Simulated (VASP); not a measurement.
# YTe (Fm-3m) in VASP: single point with r2SCAN

Aim: the single point of YTe with r2SCAN.

Program: VASP 6.6.1. These are calculated values, not measurements. Logs are shortened: lines on timing, memory, paths and dates and some standing lists are left out, and cuts for length are marked.

## (1) The cell of the first run

The structure is cubic, space group Fm-3m (No. 225). Conventional cell: a = 6.038 Å, b = 6.038 Å, c = 6.038 Å, α = 90.00°, β = 90.00°, γ = 90.00°. Y (site symmetry m-3m) has 6 Te at 3.02 Å within 4.0 Å. Within 4.0 Å of Te (site symmetry m-3m) lie 6 Y at 3.02 Å.

## (2) Single point, r2SCAN

The input, POSCAR:

```
YTe
1.0
    0.0000000000      3.0192451300      3.0192451300
    3.0192451300      0.0000000000      3.0192451300
    3.0192451300      3.0192451300      0.0000000000
Y Te
1 1
Direct
    0.0000000000      0.0000000000      0.0000000000
    0.5000000000      0.5000000000      0.5000000000
```

The input, INCAR.step1:

```
SYSTEM = YTe
ALGO = Normal
EDIFF = 1E-4
ENCUT = 520
GGA = PE
ISMEAR = -1
LASPH = .TRUE.
LCHARG = .FALSE.
LREAL = .FALSE.
LWAVE = .TRUE.
NBANDS = 16
NELM = 100
PREC = Accurate
SIGMA = 0.1
```

The input, INCAR.step2:

```
SYSTEM = YTe
ALGO = Normal
EDIFF = 1E-7
ENCUT = 520
ISIF = 2
ISMEAR = -1
ISTART = 1
LASPH = .TRUE.
LCHARG = .FALSE.
LMIXTAU = .TRUE.
LREAL = .FALSE.
LWAVE = .FALSE.
METAGGA = R2SCAN
NBANDS = 16
NELM = 100
PREC = Accurate
SIGMA = 0.1
```

The input, KPOINTS:

```
k-points
0
G
  10 10 10
  0 0 0
```

Potentials or basis: VASP PAW PBE potentials, release 64 (Y_sv, Te).

Run with:

```console
$ cat potpaw_PBE.64/Y_sv/POTCAR potpaw_PBE.64/Te/POTCAR > POTCAR
$ cp INCAR.step1 INCAR
$ mpirun -np 1 vasp_std > vasp.out
$ cp INCAR.step2 INCAR
$ mpirun -np 1 vasp_std > vasp.out
```

OUTCAR:

```text
SYSTEM = YTe
   EDIFF = 1E-7
   ENCUT = 520
   ISIF = 2
   ISMEAR = -1
   ISTART = 1
   LASPH = .TRUE.
   LREAL = .FALSE.
   METAGGA = R2SCAN
   NELM = 100
   PREC = Accurate

 ion  position               nearest neighbor table
   1  0.000  0.000  0.000-   2 3.02   2 3.02   2 3.02   2 3.02   2 3.02   2 3.02
   2  0.500  0.500  0.500-   1 3.02   1 3.02   1 3.02   1 3.02   1 3.02   1 3.02

  LATTYP: Found a face centered cubic cell.
 ALAT       =     6.0384902600

  Lattice vectors:

 A1 = (   0.0000000000,   3.0192451300,   3.0192451300)
 A2 = (   3.0192451300,   0.0000000000,   3.0192451300)
 A3 = (   3.0192451300,   3.0192451300,   0.0000000000)

Analysis of symmetry for initial positions (statically):
=====================================================================
 Subroutine PRICEL returns:
 Original cell was already a primitive cell.

 Routine SETGRP: Setting up the symmetry group for a
 face centered cubic supercell.

 Subroutine GETGRP returns: Found 48 space group operations
 (whereof 48 operations were pure point group operations)
 out of a pool of 48 trial point group operations.

The static configuration has the point symmetry O_h .

Analysis of symmetry for dynamics (positions and initial velocities):
=====================================================================
 Subroutine PRICEL returns:
 Original cell was already a primitive cell.

 Routine SETGRP: Setting up the symmetry group for a
 face centered cubic supercell.

 Subroutine GETGRP returns: Found 48 space group operations
 (whereof 48 operations were pure point group operations)
 out of a pool of 48 trial point group operations.

The dynamic configuration has the point symmetry O_h .

 Subroutine INISYM returns: Found 48 space group operations
 (whereof 48 operations are pure point group operations),
 and found     1 'primitive' translations

----------------------------------------------------------------------------------------

                                     Primitive cell

  volume of cell :      55.0459

  direct lattice vectors                    reciprocal lattice vectors
     0.000000000  3.019245130  3.019245130    -0.165604308  0.165604308  0.165604308
     3.019245130  0.000000000  3.019245130     0.165604308 -0.165604308  0.165604308
     3.019245130  3.019245130  0.000000000     0.165604308  0.165604308 -0.165604308

  length of vectors
     4.269857411  4.269857411  4.269857411     0.286835075  0.286835075  0.286835075

  position of ions in fractional coordinates (direct lattice)
     0.000000000  0.000000000  0.000000000
     0.500000000  0.500000000  0.500000000

  ion indices of the primitive-cell ions
   primitive index   ion index
                 1           1
                 2           2

----------------------------------------------------------------------------------------

 KPOINTS: k-points

Automatic generation of k-mesh.
 Grid dimensions read from file:
 generate k-points for:   10   10   10

 Generating k-lattice:

  Cartesian coordinates                     Fractional coordinates (reciprocal lattice)
    -0.016560431  0.016560431  0.016560431     0.100000000  0.000000000  0.000000000
     0.016560431 -0.016560431  0.016560431     0.000000000  0.100000000  0.000000000
     0.016560431  0.016560431 -0.016560431     0.000000000  0.000000000  0.100000000

  Length of vectors
     0.028683508  0.028683508  0.028683508

  Shift w.r.t. Gamma in fractional coordinates (k-lattice)
     0.000000000  0.000000000  0.000000000

 Subroutine IBZKPT returns following result:
 ===========================================

 Found     47 irreducible k-points:

 Following reciprocal coordinates:
            Coordinates               Weight
  0.000000  0.000000  0.000000      1.000000
  0.100000  0.000000  0.000000      8.000000
  0.200000  0.000000  0.000000      8.000000
  0.300000  0.000000  0.000000      8.000000
  0.400000  0.000000  0.000000      8.000000
  0.500000  0.000000  0.000000      4.000000
[... 16 lines left out ...]
  0.300000  0.300000  0.000000      6.000000
  0.400000  0.300000  0.000000     24.000000
 [... further k-points ...]
   k-points           NKPTS =     47   k-points in BZ     NKDIM =     47   number of bands    NBANDS=     16
   number of dos      NEDOS =    301   number of ions     NIONS =      2
   total plane-waves  NPLWV =  32768
   dimension x,y,z NGX =    32 NGY =   32 NGZ =   32
   dimension x,y,z NGXF=    64 NGYF=   64 NGZF=   64
   ions per type =               1   1
   NGX,Y,Z   is equivalent  to a cutoff of  12.46, 12.46, 12.46 a.u.
   NGXF,Y,Z  is equivalent  to a cutoff of  24.92, 24.92, 24.92 a.u.
 SYSTEM =  YTe
   PREC   = accura    normal or accurate (medium, high low for compatibility)
   ISTART =      1    job   : 0-new  1-cont  2-samecut
   ICHARG =      0    charge: 1-file 2-atom 10-const
   ISPIN  =      1    spin polarized calculation?
   LNONCOLLINEAR =      F non collinear calculations
   LSORBIT =      F    spin-orbit coupling
   LASPH  =      T    aspherical Exc in radial PAW
   ENCUT  =  520.0 eV  38.22 Ry    6.18 a.u.   7.94  7.94  7.94*2*pi/ulx,y,z
   NELM   =    100;   NELMIN=  2; NELMDL=  0     # of ELM steps
   EDIFF  = 0.1E-06   stopping-criterion for ELM
   LREAL  =      F    real-space projection
   EDIFFG = 0.1E-05   stopping-criterion for IOM
   NSW    =      0    number of steps for IOM
   IBRION =     -1    ionic relax: 0-MD 1-quasi-New 2-CG
   NFREE  =      0    steps in history (QN), initial steepest desc. (CG)
   ISIF   =      2    stress and relaxation
   ISYM   =      2    0-nonsym 1-usesym 2-fastsym
   POTIM  = 0.5000    time-step for ionic-motion
   TEBEG  =    0.0;   TEEND  =   0.0 temperature during run
   PSTRESS=    0.0 pullay stress
   NELECT =      17.0000    total number of electrons
   NUPDOWN=      -1.0000    fix difference up-down
   EMIN   =  10.00;   EMAX   =-10.00  energy-range for DOS
   EFERMI =   0.00;   METHOD = LEGACY
   ISMEAR =    -1;   SIGMA  =   0.10  broadening in eV -4-tet -1-fermi 0-gaus
   EFERMI_NEDOS =   21; number of points for ismear=-14 and -15
   IALGO  =     38    algorithm
   IMIX   =      4    mixing-type and parameters
     AMIX     =   0.40;   BMIX     =  1.00
     AMIX_MAG =   1.60;   BMIX_MAG =  1.00
  volume/ion in A,a.u.               =      27.52       185.73
  Fermi-wavevector in a.u.,A,eV,Ry     =   1.106580  2.091133 16.660593  1.224519
  Thomas-Fermi vector in A             =   2.243083
   LORBIT       =      0    0 simple, 1 ext, 2 COOP (PROOUT), +10 PAW based schemes
   METAGGA = R2SCAN    functional components
   LHFCALC =     F    Hartree Fock is set to
   AEXX    =    0.0000 exact exchange contribution
   IVDW    =     0    specifies the selected vdW correction
   LEPSILON=     F    determine dielectric tensor
   LRPA    =     F    only Hartree local field effects (RPA)
 non-spin polarized calculation
  energy-cutoff  :      520.00
  volume of cell :       55.05
 maximum number of plane-waves:      1524
   NGX = 15   NGY = 15   NGZ = 15

 number of electron      17.0000001 magnetization

 Free energy of the ion-electron system (eV)
  ---------------------------------------------------
  ext. energy  EPLUGINS =         0.00000000
  ---------------------------------------------------
  free energy    TOTEN  =       -48.72176528 eV

  energy without entropy =      -48.68640202  energy(sigma->0) =      -48.70408365

 E-fermi :   7.5221     XC(G=0): -10.5220

 val. band max:        7.4625779306   @ k =  -0.4000   0.3000   0.0000
 cond. band min:       7.5936453240   @ k =  -0.3000   0.5000   0.2000
 fundamental gap:      0.1310673934
 Fermi energy:         7.5221255660

 k-point     1 :       0.0000    0.0000    0.0000
  band No.  band energies     occupation
      1     -37.9484      2.00000
      2     -17.2998      2.00000
      3     -17.2998      2.00000
      4     -17.2998      2.00000
      5      -6.6195      2.00000
      6       4.9009      2.00000
[... 8 lines left out ...]
     15      13.0846      0.00000
     16      18.1666      0.00000

 k-point     2 :       0.1000    0.0000    0.0000
  band No.  band energies     occupation
      1     -37.9476      2.00000
      2     -17.3165      2.00000
      3     -17.3004      2.00000
      4     -17.3004      2.00000
      5      -6.5191      2.00000
      6       4.2004      2.00000
[... 8 lines left out ...]
     15      13.4427      0.00000
     16      16.8573      0.00000

 k-point     3 :       0.2000    0.0000    0.0000
  band No.  band energies     occupation
      1     -37.9454      2.00000
      2     -17.3595      2.00000
      3     -17.3017      2.00000
      4     -17.3017      2.00000
      5      -6.2408      2.00000
      6       2.9355      2.00000
[... 8 lines left out ...]
     15      14.0574      0.00000
     16      15.8804      0.00000

 k-point     4 :       0.3000    0.0000    0.0000
  band No.  band energies     occupation
      1     -37.9428      2.00000
      2     -17.4116      2.00000
      3     -17.3035      2.00000
      4     -17.3035      2.00000
      5      -5.8565      2.00000
      6       1.7496      2.00000
[... 8 lines left out ...]
     15      14.5553      0.00000
     16      14.6102      0.00000
[... 324 lines left out ...]
 k-point    22 :      -0.2000    0.2000    0.0000
  band No.  band energies     occupation
      1     -37.9419      2.00000
      2     -17.3997      2.00000
      3     -17.3365      2.00000
      4     -17.2998      2.00000
      5      -5.7986      2.00000
      6       1.7451      2.00000
[... 8 lines left out ...]
     15      14.1920      0.00000
     16      14.6909      0.00000

 k-point    23 :       0.3000    0.3000    0.0000
  band No.  band energies     occupation
      1     -37.9408      2.00000
      2     -17.3861      2.00000
      3     -17.3322      2.00000
      4     -17.3322      2.00000
      5      -5.8775      2.00000
      6       1.7663      2.00000
[... 8 lines left out ...]
     15      15.2988      0.00000
     16      15.2988      0.00000

 k-point    24 :       0.4000    0.3000    0.0000
  band No.  band energies     occupation
      1     -37.9390      2.00000
      2     -17.4055      2.00000
      3     -17.3407      2.00000
      4     -17.3367      2.00000
      5      -5.7386      2.00000
      6       1.6474      2.00000
[... 8 lines left out ...]
     15      14.7055      0.00000
     16      15.3958      0.00000

 [... further k-points ...]

------------------------ aborting loop because EDIFF is reached ----------------------------------------

  FORCE on cell =-STRESS in cart. coord.  units (eV):
  Direction    XX          YY          ZZ          XY          YZ          ZX
  --------------------------------------------------------------------------------------
  -------------------------------------------------------------------------------------
  Total        1.6373096      1.6373096      1.6373096      0.0000000      0.0000000      0.0000000
  in kB       47.6558549     47.6558549     47.6558549      0.0000000      0.0000000      0.0000000
  external PRESSURE =      47.6558549 kB  Pullay stress =       0.0000000 kB

 VOLUME and BASIS-vectors are now :
 -----------------------------------------------------------------------------
  energy-cutoff  :      520.00
  volume of cell :       55.05
      direct lattice vectors                 reciprocal lattice vectors
     0.000000000  3.019245130  3.019245130    -0.165604308  0.165604308  0.165604308
     3.019245130  0.000000000  3.019245130     0.165604308 -0.165604308  0.165604308
     3.019245130  3.019245130  0.000000000     0.165604308  0.165604308 -0.165604308

 POSITION                                       TOTAL-FORCE (eV/Angst)
 -----------------------------------------------------------------------------------
      0.00000      0.00000      0.00000        -0.000000     -0.000000      0.000000
      3.01925      3.01925      3.01925         0.000000      0.000000     -0.000000
 -----------------------------------------------------------------------------------
    total drift:                                0.000000     -0.000000     -0.000000

  FREE ENERGIE OF THE ION-ELECTRON SYSTEM (eV)
  ---------------------------------------------------
  free  energy   TOTEN  =       -48.7217652780 eV

  energy  without entropy=      -48.6864020227  energy(sigma->0) =      -48.70408365
```

Run time: 2.1 min. Hardware: 1 thread of Intel Xeon Platinum 8259CL at 2.50GHz (Skylake/Cascade Lake), shared host; peak memory 0.23 GiB.

What came out:

```
Free energy : -48.7218 eV
Pressure    : 4.8 GPa
```

Caveat: the PAW data sets were made with another functional, which shifts forces and pressure a little; spin-orbit coupling is left out, which moves the levels of the heavy elements.
